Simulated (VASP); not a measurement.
# LiMg3 (I4/mmm) in VASP: further runs, part 2 of 2

VASP 6.6.1.

### Step 3. Single point, PBEsol

The input, INCAR:

```
SYSTEM = LiMg3
PREC = Accurate
ENCUT = 520
EDIFF = 1E-7
ISMEAR = 1
SIGMA = 0.05
LREAL = .FALSE.
LASPH = .TRUE.
NELM = 100
ALGO = Normal
ISIF = 2
LWAVE = .FALSE.
LCHARG = .FALSE.
GGA = PS
NBANDS = 12
```

The input, KPOINTS:

```
regular mesh
0
G
  7 7 7
  0 0 0
```

The input, POSCAR:

```
LiMg3
1.0
   -2.2731760000      2.2731760000      4.2422110000
    2.2731760000     -2.2731760000      4.2422110000
    2.2731760000      2.2731760000     -4.2422110000
Li Mg
1 3
Direct
    0.0000000000      0.0000000000      0.0000000000
    0.5000000000      0.5000000000      0.0000000000
    0.2500000000      0.7500000000      0.5000000000
    0.7500000000      0.2500000000      0.5000000000
```

Potentials or basis: VASP PAW PBE potentials, release 64 (Li_sv, Mg).

Started as:

```bash
> cat potpaw_PBE.64/Li_sv/POTCAR potpaw_PBE.64/Mg/POTCAR > POTCAR
> mpirun -np 1 vasp_std > vasp.out
```

OUTCAR:

```text
SYSTEM = LiMg3
   PREC = Accurate
   ENCUT = 520
   EDIFF = 1E-7
   ISMEAR = 1
   LREAL = .FALSE.
   LASPH = .TRUE.
   NELM = 100
   ISIF = 2
   GGA = PS

 ion  position               nearest neighbor table
   1  0.000  0.000  0.000-   3 3.11   4 3.11   3 3.11   4 3.11   4 3.11   3 3.11   4 3.11   3 3.11

   2  0.500  0.500  0.000-   3 3.11   4 3.11   3 3.11   4 3.11   3 3.11   4 3.11   3 3.11   4 3.11

   3  0.250  0.750  0.500-   1 3.11   2 3.11   1 3.11   2 3.11   1 3.11   2 3.11   1 3.11   2 3.11
                             4 3.21   4 3.21   4 3.21   4 3.21
   4  0.750  0.250  0.500-   1 3.11   2 3.11   1 3.11   2 3.11   2 3.11   1 3.11   2 3.11   1 3.11
                             3 3.21   3 3.21   3 3.21   3 3.21

  LATTYP: Found a body centered tetragonal cell.
 ALAT       =     4.5463520000
 C/A-ratio  =     1.8662043766

  Lattice vectors:

 A1 = (  -2.2731760000,   2.2731760000,   4.2422110000)
 A2 = (   2.2731760000,  -2.2731760000,   4.2422110000)
 A3 = (   2.2731760000,   2.2731760000,  -4.2422110000)

Analysis of symmetry for initial positions (statically):
=====================================================================
 Subroutine PRICEL returns:
 Original cell was already a primitive cell.

 Routine SETGRP: Setting up the symmetry group for a
 body centered tetragonal supercell.

 Subroutine GETGRP returns: Found 16 space group operations
 (whereof 16 operations were pure point group operations)
 out of a pool of 16 trial point group operations.

The static configuration has the point symmetry D_4h.

Analysis of symmetry for dynamics (positions and initial velocities):
=====================================================================
 Subroutine PRICEL returns:
 Original cell was already a primitive cell.

 Routine SETGRP: Setting up the symmetry group for a
 body centered tetragonal supercell.

 Subroutine GETGRP returns: Found 16 space group operations
 (whereof 16 operations were pure point group operations)
 out of a pool of 16 trial point group operations.

The dynamic configuration has the point symmetry D_4h.

 Subroutine INISYM returns: Found 16 space group operations
 (whereof 16 operations are pure point group operations),
 and found     1 'primitive' translations

----------------------------------------------------------------------------------------

                                     Primitive cell

  volume of cell :      87.6836

  direct lattice vectors                    reciprocal lattice vectors
    -2.273176000  2.273176000  4.242211000     0.000000000  0.219956572  0.117863067
     2.273176000 -2.273176000  4.242211000     0.219956572  0.000000000  0.117863067
     2.273176000  2.273176000 -4.242211000     0.219956572  0.219956572  0.000000000

  length of vectors
     5.322688458  5.322688458  5.322688458     0.249544778  0.249544778  0.311065567

  position of ions in fractional coordinates (direct lattice)
     0.000000000  0.000000000  0.000000000
     0.500000000  0.500000000  0.000000000
     0.250000000  0.750000000  0.500000000
     0.750000000  0.250000000  0.500000000

  ion indices of the primitive-cell ions
   primitive index   ion index
[... 58 lines left out ...]
   k-points           NKPTS =     40   k-points in BZ     NKDIM =     40   number of bands    NBANDS=     12
   number of dos      NEDOS =    301   number of ions     NIONS =      4
   total plane-waves  NPLWV =  64000
   dimension x,y,z NGX =    40 NGY =   40 NGZ =   40
   dimension x,y,z NGXF=    80 NGYF=   80 NGZF=   80
   ions per type =               1   3
   NGX,Y,Z   is equivalent  to a cutoff of  12.49, 12.49, 12.49 a.u.
   NGXF,Y,Z  is equivalent  to a cutoff of  24.99, 24.99, 24.99 a.u.
 SYSTEM =  LiMg3
   PREC   = accura    normal or accurate (medium, high low for compatibility)
   ISTART =      0    job   : 0-new  1-cont  2-samecut
   ICHARG =      2    charge: 1-file 2-atom 10-const
   ISPIN  =      1    spin polarized calculation?
   LNONCOLLINEAR =      F non collinear calculations
   LSORBIT =      F    spin-orbit coupling
   LASPH  =      T    aspherical Exc in radial PAW
   ENCUT  =  520.0 eV  38.22 Ry    6.18 a.u.   9.90  9.90  9.90*2*pi/ulx,y,z
   NELM   =    100;   NELMIN=  2; NELMDL= -5     # of ELM steps
   EDIFF  = 0.1E-06   stopping-criterion for ELM
   LREAL  =      F    real-space projection
   EDIFFG = 0.1E-05   stopping-criterion for IOM
   NSW    =      0    number of steps for IOM
   IBRION =     -1    ionic relax: 0-MD 1-quasi-New 2-CG
   NFREE  =      0    steps in history (QN), initial steepest desc. (CG)
   ISIF   =      2    stress and relaxation
   ISYM   =      2    0-nonsym 1-usesym 2-fastsym
   POTIM  = 0.5000    time-step for ionic-motion
   TEBEG  =    0.0;   TEEND  =   0.0 temperature during run
   PSTRESS=    0.0 pullay stress
   NELECT =       9.0000    total number of electrons
   NUPDOWN=      -1.0000    fix difference up-down
   EMIN   =  10.00;   EMAX   =-10.00  energy-range for DOS
   EFERMI =   0.00;   METHOD = LEGACY
   ISMEAR =     1;   SIGMA  =   0.05  broadening in eV -4-tet -1-fermi 0-gaus
   EFERMI_NEDOS =   21; number of points for ismear=-14 and -15
   IALGO  =     38    algorithm
   IMIX   =      4    mixing-type and parameters
     AMIX     =   0.40;   BMIX     =  1.00
     AMIX_MAG =   1.60;   BMIX_MAG =  1.00
  volume/ion in A,a.u.               =      21.92       147.93
  Fermi-wavevector in a.u.,A,eV,Ry     =   0.766507  1.448488  7.993875  0.587533
  Thomas-Fermi vector in A             =   1.866861
   LORBIT       =      0    0 simple, 1 ext, 2 COOP (PROOUT), +10 PAW based schemes
   GGA     = PS    functional components
   LHFCALC =     F    Hartree Fock is set to
   AEXX    =    0.0000 exact exchange contribution
   IVDW    =     0    specifies the selected vdW correction
   LEPSILON=     F    determine dielectric tensor
   LRPA    =     F    only Hartree local field effects (RPA)
 non-spin polarized calculation
 Methfessel and Paxton  Order N= 1 SIGMA  =   0.05
  energy-cutoff  :      520.00
  volume of cell :       87.68
 maximum number of plane-waves:      2384
   NGX = 19   NGY = 19   NGZ = 19

 number of electron       9.0000005 magnetization

 Free energy of the ion-electron system (eV)
  ---------------------------------------------------
  ext. energy  EPLUGINS =         0.00000000
  ---------------------------------------------------
  free energy    TOTEN  =        -7.21432572 eV

  energy without entropy =       -7.21397879  energy(sigma->0) =       -7.21421008

 E-fermi :   2.1680     XC(G=0):  -8.2601

 val. band max:        2.1631958874   @ k =   0.1429  -0.0000   0.0000
 cond. band min:       2.1967763171   @ k =   0.1429   0.1429   0.0000
 fundamental gap:      0.0335804297
 Fermi energy:         2.1680226402

 k-point     1 :       0.0000    0.0000    0.0000
  band No.  band energies     occupation
      1     -43.5911      2.00000
      2      -4.1628      2.00000
      3       2.9896     -0.00000
      4       3.9542      0.00000
      5       3.9542      0.00000
      6       4.0574      0.00000
      7       4.0574      0.00000
      8       4.3544      0.00000
      9       4.4483      0.00000
     10       4.7242      0.00000
     11       6.0796      0.00000
     12       7.5854      0.00000
[... 331 lines left out ...]
 k-point    24 :      -0.4286    0.4286    0.1429
  band No.  band energies     occupation
      1     -43.5911      2.00000
      2      -1.4465      2.00000
      3      -0.6489      2.00000
      4      -0.1090      2.00000
      5       0.8027      2.00000
      6       3.3575      0.00000
      7       3.9949      0.00000
      8       5.7313      0.00000
      9       7.1446      0.00000
     10       7.6453      0.00000
     11       8.8163      0.00000
     12       9.2450      0.00000

 [... further k-points ...]

------------------------ aborting loop because EDIFF is reached ----------------------------------------

  FORCE on cell =-STRESS in cart. coord.  units (eV):
  Direction    XX          YY          ZZ          XY          YZ          ZX
  --------------------------------------------------------------------------------------
  -------------------------------------------------------------------------------------
  Total       -0.2823007     -0.2823007     -0.3135113      0.0000000     -0.0000000      0.0000000
  in kB       -5.1582703     -5.1582703     -5.7285583      0.0000000     -0.0000000      0.0000000
  external PRESSURE =      -5.3483663 kB  Pullay stress =       0.0000000 kB

 VOLUME and BASIS-vectors are now :
 -----------------------------------------------------------------------------
  energy-cutoff  :      520.00
  volume of cell :       87.68
      direct lattice vectors                 reciprocal lattice vectors
    -2.273176000  2.273176000  4.242211000     0.000000000  0.219956572  0.117863067
     2.273176000 -2.273176000  4.242211000     0.219956572  0.000000000  0.117863067
     2.273176000  2.273176000 -4.242211000     0.219956572  0.219956572  0.000000000

 POSITION                                       TOTAL-FORCE (eV/Angst)
 -----------------------------------------------------------------------------------
      0.00000      0.00000      0.00000        -0.000000     -0.000000      0.000000
      0.00000      0.00000      4.24221        -0.000000     -0.000000      0.000000
      2.27318     -0.00000      2.12111        -0.000000      0.000000     -0.000000
     -0.00000      2.27318      2.12111         0.000000     -0.000000     -0.000000
 -----------------------------------------------------------------------------------
    total drift:                               -0.000000     -0.000000     -0.000000

  FREE ENERGIE OF THE ION-ELECTRON SYSTEM (eV)
  ---------------------------------------------------
  free  energy   TOTEN  =        -7.2143257244 eV

  energy  without entropy=       -7.2139787865  energy(sigma->0) =       -7.21421008
```

OSZICAR:

```text
N       E                     dE             d eps       ncg     rms          rms(c)
DAV:   1     0.650660902608E+01    0.65066E+01   -0.23142E+03   960   0.556E+02
DAV:   2    -0.655289711781E+01   -0.13060E+02   -0.12614E+02  1196   0.870E+01
DAV:   3    -0.729452718243E+01   -0.74163E+00   -0.73318E+00  1484   0.137E+01
DAV:   4    -0.732037399557E+01   -0.25847E-01   -0.25802E-01  1292   0.272E+00
DAV:   5    -0.732121981231E+01   -0.84582E-03   -0.84580E-03  1404   0.425E-01    0.139E+00
DAV:   6    -0.725262805701E+01    0.68592E-01   -0.38862E-02  1208   0.608E-01    0.861E-01
DAV:   7    -0.721484801966E+01    0.37780E-01   -0.75835E-02  1256   0.836E-01    0.142E-01
DAV:   8    -0.721433011970E+01    0.51790E-03   -0.41154E-03  1156   0.390E-01    0.155E-02
DAV:   9    -0.721432686753E+01    0.32522E-05   -0.68397E-05  1336   0.500E-02    0.845E-03
DAV:  10    -0.721432567988E+01    0.11877E-05   -0.53358E-06  1328   0.147E-02    0.163E-03
DAV:  11    -0.721432572443E+01   -0.44557E-07   -0.37839E-07  1360   0.393E-03
   1 F= -.72143257E+01 E0= -.72142101E+01  d E =-.346938E-03
```

It took 71 s on 1 thread of Intel Xeon 8259CL, shared host; peak memory 0.25 GiB.

What came out:

| Quantity | Value |
| --- | --- |
| Free energy | -7.2143 eV |
| Band gap on the k mesh | zero (an odd number of electrons rules out a gap without spin polarisation) |

Levels at points of the mesh, in eV from the Fermi level:
```
           k point  band 2  band 3  band 4  band 5  band 6  band 7
(0.00, 0.00, 0.00)   -6.33    0.82    1.79    1.79    1.89    1.89
```

Caveat: the cutoff is under 1.25 times the usual one of these potentials, so pressure, stress and relaxed cells hold a basis-set (Pulay) error; the PAW data sets were made with another functional, which shifts forces and pressure a little.

### Step 4. Single point, BLYP

The input, INCAR:

```
  AGGAC = 1.0
  AGGAX = 1.0
  ALDAC = 0.0
  ALDAX = 1.0
  ALGO = Normal
  EDIFF = 1E-7
  ENCUT = 520
  GGA = B5
  ISIF = 2
  ISMEAR = 1
  LASPH = True
  LCHARG = True
  LELF = True
  LREAL = False
  LVHAR = True
  LWAVE = False
  NBANDS = 12
  NELM = 80
  PREC = Accurate
  SIGMA = 0.05
```

The input, KPOINTS:

```
k-points
0
Gamma
  7 7 7
```

POSCAR is that of step 3.

Started as:

```bash
> cat potpaw_PBE.64/Li_sv/POTCAR potpaw_PBE.64/Mg/POTCAR > POTCAR
> mpirun -np 1 vasp_std > vasp.out
```

Run time: 1.9 min. Hardware: 1 thread of Intel Xeon 8259CL, shared host; peak memory 0.26 GiB.

Results (log left out):

```yaml
Free_energy: -3.9645 eV
Band_gap_on_the_k_mesh: zero (an odd number of electrons rules out a gap without spin polarisation)
```

Levels at points of the mesh, in eV from the Fermi level:
```csv
k point,band 1,band 2,band 3,band 4,band 5,band 6,band 7,band 8,band 9
"(0.00, 0.00, 0.00)",-47.36,-6.35,0.80,1.75,1.75,1.90,1.90,2.27,2.31
```

Caveat: the cutoff is under 1.25 times the usual one of these potentials, so pressure, stress and relaxed cells hold a basis-set (Pulay) error; the PAW data sets were made with another functional, which shifts forces and pressure a little.

### Step 5. Summary

| level | potentials or basis | gap on the mesh (eV) |
| --- | --- | --- |
| LDA | VASP PAW LDA potentials, release 64 (Li_sv, Mg) | none |
| PBEsol | VASP PAW PBE potentials, release 64 (Li_sv, Mg) | none |
| BLYP | VASP PAW PBE potentials, release 64 (Li_sv, Mg) | none |

Alike in all rows: task single point; no spin polarisation; cell as given; k mesh 7 × 7 × 7; cutoff (eV) 520; smearing methfessel-paxton 0.05 eV.

Caveats: the cutoff is under 1.25 times the usual one of these potentials, so pressure, stress and relaxed cells hold a basis-set (Pulay) error; the PAW data sets were made with another functional, which shifts forces and pressure a little (at least some runs).

Absolute energies hang on the potentials; compare differences alone.

The gap in the log of VASP goes by the Fermi energy; the results here count the filled bands.